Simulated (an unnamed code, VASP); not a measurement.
# Cross-check of CuH8C6N2Cl2 (C2/m) between VASP and the unnamed code

Wanted: the spread between two codes on one cell, functional and k mesh. Of the first pair: The structure shown is the start of the unnamed-code relaxation below; VASP solves that cell, so the two are compared at the walk's first step.

Program: the unnamed code. Level of theory: plane waves, with VASP 6.6.1 beside it; LDA. Results are calculated unless marked as measured.

## 1. Set-up

The cell holds 152 atoms: 8 Cu, 64 H, 48 C, 16 N and 16 Cl. Its edges and angles: a = 12.333 Å, b = 13.429 Å, c = 9.407 Å, α = 90.1°, β = 107.0°, γ = 90.3°. It derives from CuH8C6N2Cl2 (C2/m), repeated 1×2×1. As first built, before any earlier steps moved the atoms or strained the cell (in the runner's words): CuH8C6N2Cl2, space group C2/m, measured structure (Crystallography Open Database), 1 x 2 x 1 conventional cells; every coordinate displaced by a Gaussian of 0.02 A; bonds to H set to neutron lengths (C-H 1.089, N-H 1.015, O-H 0.983, B-H 1.19 A) where the measured ones are shorter.

## 2. The unnamed code: relaxation, LDA

The unnamed code runs on its default PAW (the set named soft_2) files.

The two programs are compared at the cell with which this relaxation starts, whose forces are those of its first step.

input.yaml reads:

```yaml
crystal:
  lattice:
    - [12.33196, -0.03292, -0.14623]
    - [-0.0358, 13.42854, -0.02792]
    - [-2.64241, -0.01184, 9.02784]
  atoms:
    - { symbol: Cu, position: [0.952, 0.25094, 0.65718] }
    - { symbol: Cu, position: [0.04429, 0.2521, 0.34301] }
    - { symbol: Cu, position: [0.45591, 0.99768, 0.65648] }
    - { symbol: Cu, position: [0.54825, 0.99875, 0.34252] }
    - { symbol: H, position: [0.82502, 0.40864, 0.46302] }
    - { symbol: H, position: [0.17464, 0.41061, 0.53257] }
    - { symbol: H, position: [0.32958, 0.15385, 0.46265] }
    - { symbol: H, position: [0.67536, 0.15718, 0.53372] }
    - { symbol: H, position: [0.1707, 0.09591, 0.537] }
    - { symbol: H, position: [0.82484, 0.0925, 0.46619] }
    - { symbol: H, position: [0.67427, 0.34098, 0.53622] }
    - { symbol: H, position: [0.32815, 0.33827, 0.46318] }
    - { symbol: H, position: [0.5499, 0.07107, 0.92621] }
    - { symbol: H, position: [0.40324, 0.06086, 0.11422] }
    - { symbol: H, position: [0.05039, 0.32434, 0.92577] }
    - { symbol: H, position: [0.90497, 0.31493, 0.10787] }
    - { symbol: H, position: [0.43647, 0.42917, 0.08435] }
    - { symbol: H, position: [0.54919, 0.42517, 0.92626] }
    - { symbol: H, position: [0.94928, 0.18004, 0.07616] }
    - { symbol: H, position: [0.09782, 0.1889, 0.88495] }
    - { symbol: H, position: [0.62702, 0.17904, 0.01014] }
    - { symbol: H, position: [0.3995, 0.16164, 0.98938] }
    - { symbol: H, position: [0.11962, 0.43609, 0.00952] }
    - { symbol: H, position: [0.89408, 0.42037, 0.98918] }
    - { symbol: H, position: [0.37977, 0.31616, 0.99125] }
    - { symbol: H, position: [0.62843, 0.31864, 0.00903] }
    - { symbol: H, position: [0.87677, 0.07133, 0.98809] }
    - { symbol: H, position: [0.10046, 0.08865, 0.01035] }
    - { symbol: H, position: [0.67267, 0.11146, 0.87427] }
    - { symbol: H, position: [0.30458, 0.16041, 0.10184] }
    - { symbol: H, position: [0.17407, 0.37005, 0.88002] }
    - { symbol: H, position: [0.80276, 0.41013, 0.10534] }
    - { symbol: H, position: [0.31648, 0.36901, 0.12224] }
    - { symbol: H, position: [0.67138, 0.38723, 0.87178] }
    - { symbol: H, position: [0.82573, 0.13517, 0.12249] }
    - { symbol: H, position: [0.19584, 0.08872, 0.89851] }
    - { symbol: C, position: [0.52317, 0.19531, 0.78255] }
    - { symbol: C, position: [0.47467, 0.19582, 0.22086] }
    - { symbol: C, position: [0.02156, 0.44809, 0.78027] }
    - { symbol: C, position: [0.97257, 0.44915, 0.22117] }
    - { symbol: C, position: [0.47593, 0.30109, 0.22074] }
    - { symbol: C, position: [0.52281, 0.30052, 0.78248] }
    - { symbol: C, position: [0.97718, 0.05436, 0.21711] }
    - { symbol: C, position: [0.02568, 0.05396, 0.77895] }
    - { symbol: C, position: [0.88232, 0.4494, 0.55668] }
    - { symbol: C, position: [0.11652, 0.45102, 0.44028] }
    - { symbol: C, position: [0.38534, 0.19536, 0.55677] }
    - { symbol: C, position: [0.6176, 0.19763, 0.44115] }
    - { symbol: C, position: [0.11492, 0.05438, 0.44294] }
    - { symbol: C, position: [0.88262, 0.05208, 0.55877] }
    - { symbol: C, position: [0.6172, 0.3002, 0.4424] }
    - { symbol: C, position: [0.38469, 0.29797, 0.55709] }
    - { symbol: C, position: [0.5968, 0.13726, 0.90546] }
    - { symbol: C, position: [0.39241, 0.14164, 0.10015] }
    - { symbol: C, position: [0.09477, 0.39229, 0.90602] }
    - { symbol: C, position: [0.89063, 0.39553, 0.09959] }
    - { symbol: C, position: [0.39882, 0.35641, 0.0978] }
    - { symbol: C, position: [0.59662, 0.35995, 0.90477] }
    - { symbol: C, position: [0.90369, 0.11225, 0.09387] }
    - { symbol: C, position: [0.10805, 0.1081, 0.8996] }
    - { symbol: "N", position: [0.95188, 0.39836, 0.66664] }
    - { symbol: "N", position: [0.04319, 0.39963, 0.33285] }
    - { symbol: "N", position: [0.45568, 0.14527, 0.6668] }
    - { symbol: "N", position: [0.54521, 0.1463, 0.33284] }
    - { symbol: "N", position: [0.04469, 0.10444, 0.33276] }
    - { symbol: "N", position: [0.9551, 0.10345, 0.66697] }
    - { symbol: "N", position: [0.5455, 0.35102, 0.33424] }
    - { symbol: "N", position: [0.45475, 0.34934, 0.66707] }
    - { symbol: Cl, position: [0.86449, 0.25003, 0.3729] }
    - { symbol: Cl, position: [0.13162, 0.25393, 0.62578] }
    - { symbol: Cl, position: [0.36863, 0.99585, 0.37393] }
    - { symbol: Cl, position: [0.63586, 0.99951, 0.62668] }
    - { symbol: Cl, position: [0.81552, 0.24943, 0.77308] }
    - { symbol: Cl, position: [0.18085, 0.25299, 0.22727] }
    - { symbol: Cl, position: [0.31956, 0.99695, 0.7726] }
    - { symbol: Cl, position: [0.68471, 0.00018, 0.22661] }
    - { symbol: Cu, position: [0.95588, 0.75087, 0.65458] }
    - { symbol: Cu, position: [0.04611, 0.7525, 0.34324] }
    - { symbol: Cu, position: [0.45398, 0.49727, 0.65687] }
    - { symbol: Cu, position: [0.54425, 0.49883, 0.34556] }
    - { symbol: H, position: [0.82586, 0.90872, 0.46389] }
    - { symbol: H, position: [0.17195, 0.9115, 0.53677] }
    - { symbol: H, position: [0.32504, 0.65511, 0.46657] }
    - { symbol: H, position: [0.67237, 0.65685, 0.53668] }
    - { symbol: H, position: [0.17509, 0.59452, 0.53337] }
    - { symbol: H, position: [0.82776, 0.59283, 0.46338] }
    - { symbol: H, position: [0.6753, 0.84105, 0.53677] }
    - { symbol: H, position: [0.3255, 0.83903, 0.46683] }
    - { symbol: H, position: [0.58988, 0.56203, 0.89399] }
    - { symbol: H, position: [0.39155, 0.56284, 0.1257] }
    - { symbol: H, position: [0.06489, 0.82023, 0.91465] }
    - { symbol: H, position: [0.9513, 0.82574, 0.07127] }
    - { symbol: H, position: [0.45, 0.92504, 0.07377] }
    - { symbol: H, position: [0.59347, 0.93507, 0.8929] }
    - { symbol: H, position: [0.91112, 0.68793, 0.10537] }
    - { symbol: H, position: [0.10979, 0.68651, 0.87343] }
    - { symbol: H, position: [0.60649, 0.66959, 0.01084] }
    - { symbol: H, position: [0.40855, 0.65175, 0.99254] }
    - { symbol: H, position: [0.1196, 0.93339, 0.00891] }
    - { symbol: H, position: [0.8689, 0.93167, 0.9923] }
    - { symbol: H, position: [0.38003, 0.81344, 0.99057] }
    - { symbol: H, position: [0.60664, 0.82884, 0.01055] }
    - { symbol: H, position: [0.89259, 0.57991, 0.98917] }
    - { symbol: H, position: [0.09049, 0.599, 0.00708] }
    - { symbol: H, position: [0.69531, 0.6547, 0.8923] }
    - { symbol: H, position: [0.30447, 0.67106, 0.08937] }
    - { symbol: H, position: [0.18452, 0.88215, 0.87852] }
    - { symbol: H, position: [0.83014, 0.86039, 0.13036] }
    - { symbol: H, position: [0.32636, 0.88006, 0.12031] }
    - { symbol: H, position: [0.69688, 0.84126, 0.89334] }
    - { symbol: H, position: [0.8049, 0.59632, 0.10874] }
    - { symbol: H, position: [0.19546, 0.57753, 0.91232] }
    - { symbol: C, position: [0.52653, 0.69549, 0.77867] }
    - { symbol: C, position: [0.47403, 0.6964, 0.22197] }
    - { symbol: C, position: [0.02438, 0.9487, 0.77916] }
    - { symbol: C, position: [0.97721, 0.94915, 0.21751] }
    - { symbol: C, position: [0.4786, 0.80153, 0.21965] }
    - { symbol: C, position: [0.52734, 0.8008, 0.77856] }
    - { symbol: C, position: [0.97351, 0.55445, 0.22124] }
    - { symbol: C, position: [0.02611, 0.55323, 0.77803] }
    - { symbol: C, position: [0.88299, 0.94952, 0.55764] }
    - { symbol: C, position: [0.11544, 0.95176, 0.44282] }
    - { symbol: C, position: [0.38308, 0.69614, 0.55923] }
    - { symbol: C, position: [0.61567, 0.69771, 0.4436] }
    - { symbol: C, position: [0.11704, 0.55358, 0.4406] }
    - { symbol: C, position: [0.88449, 0.55197, 0.55642] }
    - { symbol: C, position: [0.6179, 0.80028, 0.4432] }
    - { symbol: C, position: [0.38358, 0.7987, 0.55927] }
    - { symbol: C, position: [0.60747, 0.64238, 0.90037] }
    - { symbol: C, position: [0.39144, 0.64266, 0.10091] }
    - { symbol: C, position: [0.10166, 0.89354, 0.90212] }
    - { symbol: C, position: [0.9032, 0.88971, 0.09546] }
    - { symbol: C, position: [0.40537, 0.85735, 0.09395] }
    - { symbol: C, position: [0.60904, 0.8546, 0.90015] }
    - { symbol: C, position: [0.89263, 0.60774, 0.09971] }
    - { symbol: C, position: [0.1087, 0.6069, 0.89919] }
    - { symbol: "N", position: [0.95471, 0.89872, 0.66582] }
    - { symbol: "N", position: [0.04526, 0.90037, 0.33298] }
    - { symbol: "N", position: [0.45546, 0.64529, 0.6669] }
    - { symbol: "N", position: [0.54235, 0.64674, 0.33571] }
    - { symbol: "N", position: [0.04466, 0.60455, 0.33308] }
    - { symbol: "N", position: [0.95776, 0.60292, 0.66437] }
    - { symbol: "N", position: [0.54834, 0.85129, 0.33321] }
    - { symbol: "N", position: [0.45682, 0.85019, 0.66667] }
    - { symbol: Cl, position: [0.86623, 0.75112, 0.37369] }
    - { symbol: Cl, position: [0.13539, 0.75333, 0.62377] }
    - { symbol: Cl, position: [0.36467, 0.49641, 0.37613] }
    - { symbol: Cl, position: [0.63378, 0.4985, 0.62655] }
    - { symbol: Cl, position: [0.8216, 0.74789, 0.77326] }
    - { symbol: Cl, position: [0.18113, 0.75367, 0.22543] }
    - { symbol: Cl, position: [0.31861, 0.49622, 0.77407] }
    - { symbol: Cl, position: [0.67855, 0.50194, 0.22692] }
kpoints:
  mp_grid: { grid: [1, 1, 2] }
hamiltonian:
  xc: lda
scf:
  occupations: { method: gaussian, width: 0.05 }
output:
  forces: true
  eigenvalues: true
  stress: true
relax:
  f_tol: 0.05
  max_steps: 70
```

Run with:

```bash
$ dft run input.yaml --threads 4 --pin off --max-ram 15872MiB --backend cpu --events-out ev --progress --plain --runs-dir out
```

Numbers of over 12 decimals in the logs are rounded to 6 here.

The program printed:

```text
Warning: output.stress: scf.convergence.dr2_threshold = 1e-7 eV (the SCF's general default) is looser than the 1.08e-8 eV advised for a printed stress (1e-10 eV for each atom of the cell: 152, of which 108 are counted). What an SCF threshold leaves in a stress goes as its square root, and in the free energy as the threshold itself, and one threshold admits the most on a small cell: [figures from the program's tests c [...]
Engine: dft, aarch64-unknown-linux-gnu
Pseudopotentials: kind: paw
Pseudopotential: Cu, paw, valence charge 19, recommended cutoff 420 eV (normal), Cu.paw
Pseudopotential: H, paw, valence charge 1, recommended cutoff 420 eV (normal), H.paw
Pseudopotential: C, paw, valence charge 4, recommended cutoff 420 eV (normal), C.paw
Pseudopotential: N, paw, valence charge 5, recommended cutoff 420 eV (normal), N.paw
Pseudopotential: Cl, paw, valence charge 7, recommended cutoff 420 eV (normal), Cl.paw
Functional definition: SPW92
  exchange = slater_x
  correlation = pw_c
Crystal: 152 atoms, lattice volume = 1489.806 Å³
Basis set: ecut = 420 eV, 29171 PW (Γ)
Bands: 452, of which v1, the nominal top of the filled ones, is band 300 counted from 1 (299 counted from 0)
Symmetry: 1 space group operations
Space group: P1 (ITA 1), of the structure as read, at distance tolerance 1.1e-4 Å
k-points: 2
Non-local potential: Cu, projectors of the file, l = 0: 3, l = 1: 2, l = 2: 3, l = 3: 1
Non-local potential: H, projectors of the file, l = 0: 2, l = 1: 1
Non-local potential: C, projectors of the file, l = 0: 2, l = 1: 2, l = 2: 1
Non-local potential: N, projectors of the file, l = 0: 2, l = 1: 2, l = 2: 1
Non-local potential: Cl, projectors of the file, l = 0: 2, l = 1: 2, l = 2: 2
PAW form: soft (Blöchl's): semilocal exchange-correlation on the pseudo side does not see the compensation charge
PAW frozen core: Cu, regenerated for the run's functional, and the local potential with it (the file was generated under x = pbe(κ = 0.804, μ = 0.219515), c = pbe(β = 0.066725))
PAW frozen core: C, regenerated for the run's functional, and the local potential with it (the file was generated under x = pbe(κ = 0.804, μ = 0.219515), c = pbe(β = 0.066725))
PAW frozen core: N, regenerated for the run's functional, and the local potential with it (the file was generated under x = pbe(κ = 0.804, μ = 0.219515), c = pbe(β = 0.066725))
PAW frozen core: Cl, regenerated for the run's functional, and the local potential with it (the file was generated under x = pbe(κ = 0.804, μ = 0.219515), c = pbe(β = 0.066725))
PAW one-centre angular grid: Cu, 590 points (default); XC on 64 Gauss nodes
PAW one-centre angular grid: H, 110 points (default); XC on 64 Gauss nodes
PAW one-centre angular grid: C, 110 points (default); XC on 64 Gauss nodes
PAW one-centre angular grid: N, 110 points (default); XC on 64 Gauss nodes
PAW one-centre angular grid: Cl, 110 points (default); XC on 64 Gauss nodes
Initial density: superposition of atomic densities (neutral atoms: chi_scale 0, normalization atom), corrected by the library's trained network
Initial wavefunctions: pseudopotential atomic-orbital guess
Functional: x = slater, c = lda
SCF iter   1: F=—  HF=-87815.387009 eV  |F-HF|=—  |Δ(HF+E_count)|=         —  Δρ=1.37e-2  dr2=2.09e0  ethr=1.77e-3  ⟨swp⟩=5.0  Hψ=3617  notcnv=0  defer=216
preconditioner: auto → LDOS  [metal: Δε(μ)=0.020 eV  Ē_g=14.075 eV  σ=0.050 eV  W_gap=0.22  n_scr=322 (ndim 8)  ℏωp=22.3 eV  f_vac=0.079  D(μ)=61.62/eV (n_scr^D=510)  β→1.0]
SCF iter   2: F=—  HF=-87815.080573 eV  |F-HF|=—  |Δ(HF+E_count)|=   3.06e-1  Δρ=6.46e-3  dr2=5.13e-1  ethr=3.48e-4  ⟨swp⟩=2.0  Hψ=1648  notcnv=0  defer=280
SCF iter   3: F=—  HF=-87814.991199 eV  |F-HF|=—  |Δ(HF+E_count)|=   8.94e-2  Δρ=7.34e-3  dr2=5.70e-1  ethr=8.55e-5  ⟨swp⟩=2.0  Hψ=1248  notcnv=0  defer=280
[...]
- { symbol: C, position: [0.116238, 0.450978, 0.439588] }
    - { symbol: C, position: [0.385784, 0.195437, 0.556967] }
    - { symbol: C, position: [0.617169, 0.197659, 0.440528] }
    - { symbol: C, position: [0.114480, 0.054318, 0.442781] }
    - { symbol: C, position: [0.883056, 0.052053, 0.559348] }
    - { symbol: C, position: [0.616762, 0.300232, 0.441854] }
    - { symbol: C, position: [0.385128, 0.298066, 0.557296] }
    - { symbol: C, position: [0.596368, 0.137328, 0.905256] }
    - { symbol: C, position: [0.392078, 0.141764, 0.100705] }
    - { symbol: C, position: [0.094635, 0.392274, 0.905901] }
    - { symbol: C, position: [0.890294, 0.395454, 0.100361] }
    - { symbol: C, position: [0.398559, 0.356401, 0.098299] }
    - { symbol: C, position: [0.596128, 0.360004, 0.904707] }
    - { symbol: C, position: [0.904072, 0.112226, 0.094150] }
    - { symbol: C, position: [0.108257, 0.107940, 0.899106] }
    - { symbol: N, position: [0.952236, 0.398277, 0.666827] }
    - { symbol: N, position: [0.042883, 0.399512, 0.332744] }
    - { symbol: N, position: [0.455858, 0.145310, 0.666799] }
    - { symbol: N, position: [0.544760, 0.146290, 0.332698] }
    - { symbol: N, position: [0.044504, 0.104425, 0.332826] }
    - { symbol: N, position: [0.955515, 0.103447, 0.667103] }
    - { symbol: N, position: [0.545113, 0.351118, 0.334118] }
    - { symbol: N, position: [0.454884, 0.349470, 0.667158] }
    - { symbol: Cl, position: [0.865907, 0.249759, 0.373945] }
    - { symbol: Cl, position: [0.130328, 0.254104, 0.625090] }
    - { symbol: Cl, position: [0.369917, 0.995675, 0.374671] }
    - { symbol: Cl, position: [0.634390, 0.999810, 0.625640] }
    - { symbol: Cl, position: [0.817297, 0.249480, 0.773229] }
    - { symbol: Cl, position: [0.179382, 0.252980, 0.227291] }
    - { symbol: Cl, position: [0.321053, 0.996962, 0.772720] }
    - { symbol: Cl, position: [0.682910, 0.000192236, 0.226475] }
    - { symbol: Cu, position: [0.956092, 0.750814, 0.654323] }
    - { symbol: Cu, position: [0.046086, 0.752438, 0.343206] }
    - { symbol: Cu, position: [0.454029, 0.497338, 0.656874] }
    - { symbol: Cu, position: [0.544036, 0.498880, 0.345720] }
    - { symbol: H, position: [0.826218, 0.908709, 0.464715] }
    - { symbol: H, position: [0.171427, 0.911424, 0.536337] }
    - { symbol: H, position: [0.325198, 0.655151, 0.467909] }
    - { symbol: H, position: [0.671772, 0.656863, 0.535895] }
    - { symbol: H, position: [0.174974, 0.594490, 0.532048] }
    - { symbol: H, position: [0.828315, 0.592818, 0.464131] }
    - { symbol: H, position: [0.674714, 0.841034, 0.535987] }
    - { symbol: H, position: [0.325688, 0.839048, 0.468032] }
    - { symbol: H, position: [0.590546, 0.562163, 0.893696] }
    - { symbol: H, position: [0.390861, 0.563075, 0.126567] }
    - { symbol: H, position: [0.065863, 0.819988, 0.914089] }
    - { symbol: H, position: [0.951303, 0.825853, 0.071057] }
    - { symbol: H, position: [0.449516, 0.925122, 0.073859] }
    - { symbol: H, position: [0.594535, 0.935177, 0.891831] }
    - { symbol: H, position: [0.910646, 0.687781, 0.105477] }
    - { symbol: H, position: [0.110390, 0.686289, 0.872522] }
    - { symbol: H, position: [0.607240, 0.669815, 0.010450] }
    - { symbol: H, position: [0.408246, 0.651174, 0.992891] }
    - { symbol: H, position: [0.119678, 0.933260, 0.0084871] }
    - { symbol: H, position: [0.869269, 0.931757, 0.992523] }
    - { symbol: H, position: [0.380192, 0.813356, 0.990751] }
    - { symbol: H, position: [0.607416, 0.829214, 0.010013] }
    - { symbol: H, position: [0.892062, 0.579579, 0.989539] }
    - { symbol: H, position: [0.090894, 0.599512, 0.00665952] }
    - { symbol: H, position: [0.694548, 0.654879, 0.891301] }
    - { symbol: H, position: [0.305400, 0.671795, 0.089402] }
    - { symbol: H, position: [0.183812, 0.882503, 0.877914] }
    - { symbol: H, position: [0.831616, 0.860085, 0.130565] }
    - { symbol: H, position: [0.327294, 0.880049, 0.120342] }
    - { symbol: H, position: [0.696261, 0.840861, 0.892298] }
    - { symbol: H, position: [0.805807, 0.596234, 0.109634] }
    - { symbol: H, position: [0.194557, 0.576913, 0.912068] }
    - { symbol: C, position: [0.526868, 0.695554, 0.778519] }
    - { symbol: C, position: [0.473755, 0.696444, 0.222115] }
    - { symbol: C, position: [0.024687, 0.948609, 0.778885] }
    - { symbol: C, position: [0.977318, 0.949095, 0.217620] }
    - { symbol: C, position: [0.478402, 0.801586, 0.219700] }
    - { symbol: C, position: [0.527721, 0.800886, 0.778305] }
    - { symbol: C, position: [0.973260, 0.554371, 0.221386] }
    - { symbol: C, position: [0.026411, 0.553186, 0.777809] }
    - { symbol: C, position: [0.883415, 0.949481, 0.558127] }
[...]
- { symbol: C, position: [0.607737, 0.642533, 0.899907] }
    - { symbol: C, position: [0.391327, 0.642769, 0.101263] }
    - { symbol: C, position: [0.101813, 0.893500, 0.901634] }
    - { symbol: C, position: [0.903678, 0.889688, 0.095533] }
    - { symbol: C, position: [0.405484, 0.857367, 0.094026] }
    - { symbol: C, position: [0.609463, 0.854657, 0.899413] }
    - { symbol: C, position: [0.892514, 0.607563, 0.100080] }
    - { symbol: C, position: [0.108821, 0.606811, 0.898742] }
    - { symbol: N, position: [0.955077, 0.898605, 0.665868] }
    - { symbol: N, position: [0.045133, 0.900256, 0.332895] }
    - { symbol: N, position: [0.455733, 0.645297, 0.667276] }
    - { symbol: N, position: [0.541941, 0.646725, 0.335563] }
    - { symbol: N, position: [0.044444, 0.604531, 0.332696] }
    - { symbol: N, position: [0.958192, 0.602934, 0.664434] }
    - { symbol: N, position: [0.547979, 0.851373, 0.332984] }
    - { symbol: N, position: [0.457139, 0.850309, 0.666868] }
    - { symbol: Cl, position: [0.867725, 0.751228, 0.374395] }
    - { symbol: Cl, position: [0.134142, 0.753325, 0.622799] }
    - { symbol: Cl, position: [0.365969, 0.496450, 0.377123] }
    - { symbol: Cl, position: [0.632298, 0.498328, 0.625767] }
    - { symbol: Cl, position: [0.823091, 0.747764, 0.773085] }
    - { symbol: Cl, position: [0.179846, 0.753465, 0.225421] }
    - { symbol: Cl, position: [0.320060, 0.496450, 0.774252] }
    - { symbol: Cl, position: [0.677007, 0.502061, 0.226910] }
```

It took 2.2 min on 4 threads of Arm Neoverse V2, shared host; peak memory 5.9 GiB.

[end of part 1 of 2]

[Lines on the potential files, build, host, timing and source positions are cut from VASP's logs without a mark.]

[Logs are printed without paths, hosts, clocks, repeated set-up lines and the standing remarks that a program may print on its own settings, such as how far it seeks lower states.]

[Hosts, paths, dates, database ids (printed as entryN), source tags and the programs' standing remarks are cut or masked in the printed files.]

[VASP runs that did not converge can be left out without a line of their own.]
